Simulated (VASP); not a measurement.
# LuSe (Fm-3m) in VASP: a series of runs

The runs below take LuSe through electric field gradients, with PBEsol.

Everything below comes from runs of VASP 6.6.1. Logs are shortened: lines on timing, memory, paths and dates and some standing lists are left out, and cuts for length are marked.

**1. The cell of the first run**

It takes space group Fm-3m (No. 225, cubic). Conventional cell: a = 5.462 Å, b = 5.462 Å, c = 5.462 Å, α = 90.00°, β = 90.00°, γ = 90.00°. Lu (site symmetry m-3m) has 6 Se at 2.73 Å within 3.6 Å. Se (site symmetry m-3m) has 6 Lu at 2.73 Å within 3.6 Å.

**2. Electric field gradients, PBEsol (20.37 Å³/atom)**

File INCAR:

```
PREC = Accurate
ENCUT = 520
EDIFF = 1E-8
ISMEAR = -1
SIGMA = 0.02
LREAL = F
LASPH = T
NELM = 80
ALGO = Normal
ISIF = 2
LWAVE = F
LCHARG = F
GGA = PS
LEFG = T
NBANDS = 22
```

File KPOINTS:

```
Automatic mesh
0
Gamma
  9 9 9
```

File POSCAR:

```
LuSe
1.0
    0.0000000000      2.7310860711      2.7310860711
    2.7310860711      0.0000000000      2.7310860711
    2.7310860711      2.7310860711      0.0000000000
Lu Se
1 1
Direct
    0.0000000000      0.0000000000      0.0000000000
    0.5000000000      0.5000000000      0.5000000000
```

Potentials or basis: VASP PAW PBE potentials, release 64 (Lu, Se).

Started as:

```bash
> cat potpaw_PBE.64/Lu/POTCAR potpaw_PBE.64/Se/POTCAR > POTCAR
> mpirun -np 1 vasp_std > vasp.out
```

OUTCAR:

```text
PREC = Accurate
   ENCUT = 520
   EDIFF = 1E-8
   ISMEAR = -1
   LREAL = F
   LASPH = T
   NELM = 80
   ISIF = 2
   GGA = PS

 ion  position               nearest neighbor table
   1  0.000  0.000  0.000-   2 2.73   2 2.73   2 2.73   2 2.73   2 2.73   2 2.73
   2  0.500  0.500  0.500-   1 2.73   1 2.73   1 2.73   1 2.73   1 2.73   1 2.73

  LATTYP: Found a face centered cubic cell.
 ALAT       =     5.4621721422

  Lattice vectors:

 A1 = (   0.0000000000,   2.7310860711,   2.7310860711)
 A2 = (   2.7310860711,   0.0000000000,   2.7310860711)
 A3 = (   2.7310860711,   2.7310860711,   0.0000000000)

Analysis of symmetry for initial positions (statically):
=====================================================================
 Subroutine PRICEL returns:
 Original cell was already a primitive cell.

 Routine SETGRP: Setting up the symmetry group for a
 face centered cubic supercell.

 Subroutine GETGRP returns: Found 48 space group operations
 (whereof 48 operations were pure point group operations)
 out of a pool of 48 trial point group operations.

The static configuration has the point symmetry O_h .

Analysis of symmetry for dynamics (positions and initial velocities):
=====================================================================
 Subroutine PRICEL returns:
 Original cell was already a primitive cell.

 Routine SETGRP: Setting up the symmetry group for a
 face centered cubic supercell.

 Subroutine GETGRP returns: Found 48 space group operations
 (whereof 48 operations were pure point group operations)
 out of a pool of 48 trial point group operations.

The dynamic configuration has the point symmetry O_h .

 Subroutine INISYM returns: Found 48 space group operations
 (whereof 48 operations are pure point group operations),
 and found     1 'primitive' translations

----------------------------------------------------------------------------------------

                                     Primitive cell

  volume of cell :      40.7414

  direct lattice vectors                    reciprocal lattice vectors
     0.000000000  2.731086071  2.731086071    -0.183077350  0.183077350  0.183077350
     2.731086071  0.000000000  2.731086071     0.183077350 -0.183077350  0.183077350
     2.731086071  2.731086071  0.000000000     0.183077350  0.183077350 -0.183077350

  length of vectors
     3.862338962  3.862338962  3.862338962     0.317099272  0.317099272  0.317099272

  position of ions in fractional coordinates (direct lattice)
     0.000000000  0.000000000  0.000000000
     0.500000000  0.500000000  0.500000000

  ion indices of the primitive-cell ions
   primitive index   ion index
                 1           1
                 2           2

----------------------------------------------------------------------------------------

 KPOINTS: Automatic mesh

Automatic generation of k-mesh.
 Grid dimensions read from file:
 generate k-points for:    9    9    9

 Generating k-lattice:

  Cartesian coordinates                     Fractional coordinates (reciprocal lattice)
    -0.020341928  0.020341928  0.020341928     0.111111111  0.000000000  0.000000000
     0.020341928 -0.020341928  0.020341928     0.000000000  0.111111111  0.000000000
     0.020341928  0.020341928 -0.020341928     0.000000000  0.000000000  0.111111111

  Length of vectors
     0.035233252  0.035233252  0.035233252

  Shift w.r.t. Gamma in fractional coordinates (k-lattice)
     0.000000000  0.000000000  0.000000000

 Subroutine IBZKPT returns following result:
 ===========================================

 Found     35 irreducible k-points:

 Following reciprocal coordinates:
            Coordinates               Weight
  0.000000  0.000000  0.000000      1.000000
  0.111111  0.000000  0.000000      8.000000
  0.222222  0.000000  0.000000      8.000000
  0.333333  0.000000  0.000000      8.000000
  0.444444  0.000000  0.000000      8.000000
  0.111111  0.111111  0.000000      6.000000
[... 16 lines left out ...]
 -0.333333  0.333333  0.000000     12.000000
  0.444444  0.444444  0.000000      6.000000
 [... further k-points ...]
   k-points           NKPTS =     35   k-points in BZ     NKDIM =     35   number of bands    NBANDS=     22
   number of dos      NEDOS =    301   number of ions     NIONS =      2
   total plane-waves  NPLWV =  27000
   dimension x,y,z NGX =    30 NGY =   30 NGZ =   30
   dimension x,y,z NGXF=    60 NGYF=   60 NGZF=   60
   ions per type =               1   1
   NGX,Y,Z   is equivalent  to a cutoff of  12.91, 12.91, 12.91 a.u.
   NGXF,Y,Z  is equivalent  to a cutoff of  25.83, 25.83, 25.83 a.u.
 SYSTEM =  unknown system
   PREC   = accura    normal or accurate (medium, high low for compatibility)
   ISTART =      0    job   : 0-new  1-cont  2-samecut
   ICHARG =      2    charge: 1-file 2-atom 10-const
   ISPIN  =      1    spin polarized calculation?
   LNONCOLLINEAR =      F non collinear calculations
   LSORBIT =      F    spin-orbit coupling
   LASPH  =      T    aspherical Exc in radial PAW
   ENCUT  =  520.0 eV  38.22 Ry    6.18 a.u.   7.18  7.18  7.18*2*pi/ulx,y,z
   NELM   =     80;   NELMIN=  2; NELMDL= -5     # of ELM steps
   EDIFF  = 0.1E-07   stopping-criterion for ELM
   LREAL  =      F    real-space projection
   EDIFFG = 0.1E-06   stopping-criterion for IOM
   NSW    =      0    number of steps for IOM
   IBRION =     -1    ionic relax: 0-MD 1-quasi-New 2-CG
   NFREE  =      0    steps in history (QN), initial steepest desc. (CG)
   ISIF   =      2    stress and relaxation
   ISYM   =      2    0-nonsym 1-usesym 2-fastsym
   POTIM  = 0.5000    time-step for ionic-motion
   TEBEG  =    0.0;   TEEND  =   0.0 temperature during run
   PSTRESS=    0.0 pullay stress
   NELECT =      31.0000    total number of electrons
   NUPDOWN=      -1.0000    fix difference up-down
   EMIN   =  10.00;   EMAX   =-10.00  energy-range for DOS
   EFERMI =   0.00;   METHOD = LEGACY
   ISMEAR =    -1;   SIGMA  =   0.02  broadening in eV -4-tet -1-fermi 0-gaus
   EFERMI_NEDOS =   21; number of points for ismear=-14 and -15
   IALGO  =     38    algorithm
   IMIX   =      4    mixing-type and parameters
     AMIX     =   0.40;   BMIX     =  1.00
     AMIX_MAG =   1.60;   BMIX_MAG =  1.00
  volume/ion in A,a.u.               =      20.37       137.47
  Fermi-wavevector in a.u.,A,eV,Ry     =   1.494571  2.824330 30.391929  2.233744
  Thomas-Fermi vector in A             =   2.606827
   LORBIT       =      0    0 simple, 1 ext, 2 COOP (PROOUT), +10 PAW based schemes
   GGA     = PS    functional components
   LHFCALC =     F    Hartree Fock is set to
   AEXX    =    0.0000 exact exchange contribution
   IVDW    =     0    specifies the selected vdW correction
   LEPSILON=     F    determine dielectric tensor
   LRPA    =     F    only Hartree local field effects (RPA)
 non-spin polarized calculation
  energy-cutoff  :      520.00
  volume of cell :       40.74
 maximum number of plane-waves:      1113
 NGX is ok and might be reduce to    30
   NGX = 15   NGY = 15   NGZ = 15

 number of electron      31.0000009 magnetization

 Free energy of the ion-electron system (eV)
  ---------------------------------------------------
  ext. energy  EPLUGINS =         0.00000000
  ---------------------------------------------------
  free energy    TOTEN  =       -12.00036661 eV

  energy without entropy =      -11.99820838  energy(sigma->0) =      -11.99928749

 E-fermi :   6.1723     XC(G=0): -11.5651

 val. band max:        6.1366874173   @ k =   0.1111   0.0000   0.0000
 cond. band min:       6.1877061140   @ k =   0.4444   0.2222   0.1111
 fundamental gap:      0.0510186967
 Fermi energy:         6.1723046511

 k-point     1 :       0.0000    0.0000    0.0000
  band No.  band energies     occupation
      1     -50.9935      2.00000
      2     -21.6755      2.00000
      3     -21.6755      2.00000
      4     -21.6755      2.00000
      5      -9.9601      2.00000
      6       0.0428      2.00000
[... 14 lines left out ...]
     21       6.9172      0.00000
     22      12.7580      0.00000

 k-point     2 :       0.1111    0.0000    0.0000
  band No.  band energies     occupation
      1     -50.9926      2.00000
      2     -21.7068      2.00000
      3     -21.6777      2.00000
      4     -21.6777      2.00000
      5      -9.8100      2.00000
      6       0.0044      2.00000
[... 14 lines left out ...]
     21       7.9065      0.00000
     22      13.3685      0.00000

 k-point     3 :       0.2222    0.0000    0.0000
  band No.  band energies     occupation
      1     -50.9905      2.00000
      2     -21.7845      2.00000
      3     -21.6831      2.00000
      4     -21.6831      2.00000
      5      -9.4051      2.00000
      6      -0.2215      2.00000
[... 14 lines left out ...]
     21       9.7308      0.00000
     22      14.3480      0.00000

 k-point     4 :       0.3333    0.0000    0.0000
  band No.  band energies     occupation
      1     -50.9881      2.00000
      2     -21.8704      2.00000
      3     -21.6892      2.00000
      4     -21.6892      2.00000
      5      -8.8857      2.00000
      6      -1.0457      2.00000
[... 14 lines left out ...]
     21      10.9605      0.00000
     22      14.0282      0.00000

 k-point     5 :       0.4444    0.0000    0.0000
  band No.  band energies     occupation
      1     -50.9865      2.00000
      2     -21.9250      2.00000
      3     -21.6931      2.00000
      4     -21.6931      2.00000
      5      -8.4951      2.00000
      6      -1.7764      2.00000
[... 417 lines left out ...]
 k-point    22 :      -0.4444    0.3333    0.0000
  band No.  band energies     occupation
      1     -50.9842      2.00000
      2     -21.8534      2.00000
      3     -21.7894      2.00000
      4     -21.7347      2.00000
      5      -8.7564      2.00000
      6      -0.3077      2.00000
[... 14 lines left out ...]
     21      10.8669      0.00000
     22      13.9705      0.00000

 k-point    23 :      -0.3333    0.3333    0.0000
  band No.  band energies     occupation
      1     -50.9844      2.00000
      2     -21.8395      2.00000
      3     -21.8155      2.00000
      4     -21.7191      2.00000
      5      -8.6332      2.00000
      6      -0.6860      2.00000
[... 14 lines left out ...]
     21      11.6937      0.00000
     22      13.9757      0.00000

 k-point    24 :       0.4444    0.4444    0.0000
  band No.  band energies     occupation
      1     -50.9841      2.00000
      2     -21.8674      2.00000
      3     -21.7520      2.00000
      4     -21.7520      2.00000
      5      -8.9602      2.00000
      6      -0.1198      2.00000
[... 14 lines left out ...]
     21      10.7826      0.00000
     22      14.9769      0.00000

 [... further k-points ...]

------------------------ aborting loop because EDIFF is reached ----------------------------------------

  FORCE on cell =-STRESS in cart. coord.  units (eV):
  Direction    XX          YY          ZZ          XY          YZ          ZX
  --------------------------------------------------------------------------------------
  -------------------------------------------------------------------------------------
  Total        1.4089704      1.4089704      1.4089704     -0.0000000     -0.0000000      0.0000000
  in kB       55.4084891     55.4084891     55.4084891     -0.0000000     -0.0000000      0.0000000
  external PRESSURE =      55.4084891 kB  Pullay stress =       0.0000000 kB

 VOLUME and BASIS-vectors are now :
 -----------------------------------------------------------------------------
  energy-cutoff  :      520.00
  volume of cell :       40.74
      direct lattice vectors                 reciprocal lattice vectors
     0.000000000  2.731086071  2.731086071    -0.183077350  0.183077350  0.183077350
     2.731086071  0.000000000  2.731086071     0.183077350 -0.183077350  0.183077350
     2.731086071  2.731086071  0.000000000     0.183077350  0.183077350 -0.183077350

 POSITION                                       TOTAL-FORCE (eV/Angst)
 -----------------------------------------------------------------------------------
      0.00000      0.00000      0.00000        -0.000000     -0.000000      0.000000
      2.73109      2.73109      2.73109         0.000000      0.000000      0.000000
 -----------------------------------------------------------------------------------
    total drift:                               -0.000000      0.000000      0.000000

  FREE ENERGIE OF THE ION-ELECTRON SYSTEM (eV)
  ---------------------------------------------------
  free  energy   TOTEN  =       -12.0003666054 eV

  energy  without entropy=      -11.9982083781  energy(sigma->0) =      -11.99928749

 Electric field gradients (V/A^2)
---------------------------------------------------------------------
 ion       V_xx      V_yy      V_zz      V_xy      V_xz      V_yz
---------------------------------------------------------------------
   1      -0.000    -0.000     0.000    -0.000    -0.000    -0.000
   2      -0.000     0.000     0.000    -0.000    -0.000    -0.000
---------------------------------------------------------------------

 Electric field gradients after diagonalization (V/A^2)
 (convention: |V_zz| > |V_xx| > |V_yy|)
----------------------------------------------------------------------
 ion       V_xx      V_yy      V_zz     asymmetry (V_yy - V_xx)/ V_zz
----------------------------------------------------------------------
   1       0.000     0.000    -0.001       0.000
   2       0.000     0.000    -0.001       0.000
----------------------------------------------------------------------

           NMR quadrupolar parameters

 Cq : quadrupolar parameter    Cq=e*Q*V_zz/h
 eta: asymmetry parameters     (V_yy - V_xx)/ V_zz
 Q  : nuclear electric quadrupole moment in mb (millibarn)
----------------------------------------------------------------------
 ion       Cq(MHz)       eta       Q (mb)
----------------------------------------------------------------------
   1      -0.000       0.000       1.000
   2      -0.000       0.000       1.000
----------------------------------------------------------------------
```

Run time: 60 s. Hardware: 1 thread of Intel Xeon Platinum 8259CL at 2.50GHz (Skylake/Cascade Lake), shared host; peak memory 0.2 GiB.

Results:

- Free energy: -12.0004 eV
- Pressure: 5.5 GPa
- Band gap on the k mesh: zero (an odd number of electrons rules out a gap without spin polarisation)
- Largest electric field gradient by atom: under 0.05 V/Å² on every atom

Levels at points of the mesh, in eV from the Fermi level:
```csv
k point,band 12,band 13,band 14,band 15,band 16,band 17,band 18,band 19,band 20,band 21
"(0.00, 0.00, 0.00)",-5.91,-2.83,-2.83,-2.83,-0.32,-0.32,-0.32,0.68,0.68,0.74
```

Caveat: the cell stands under pressure; the PAW data sets were made with another functional, which shifts forces and pressure a little; spin-orbit coupling is left out, which moves the levels of the heavy elements; an odd number of electrons without spin polarisation forces a metal; a magnetic or distorted state may lie lower.

(Part 1 of 2 ends here.)

The gap in the log of VASP goes by the Fermi energy; the results here count the filled bands.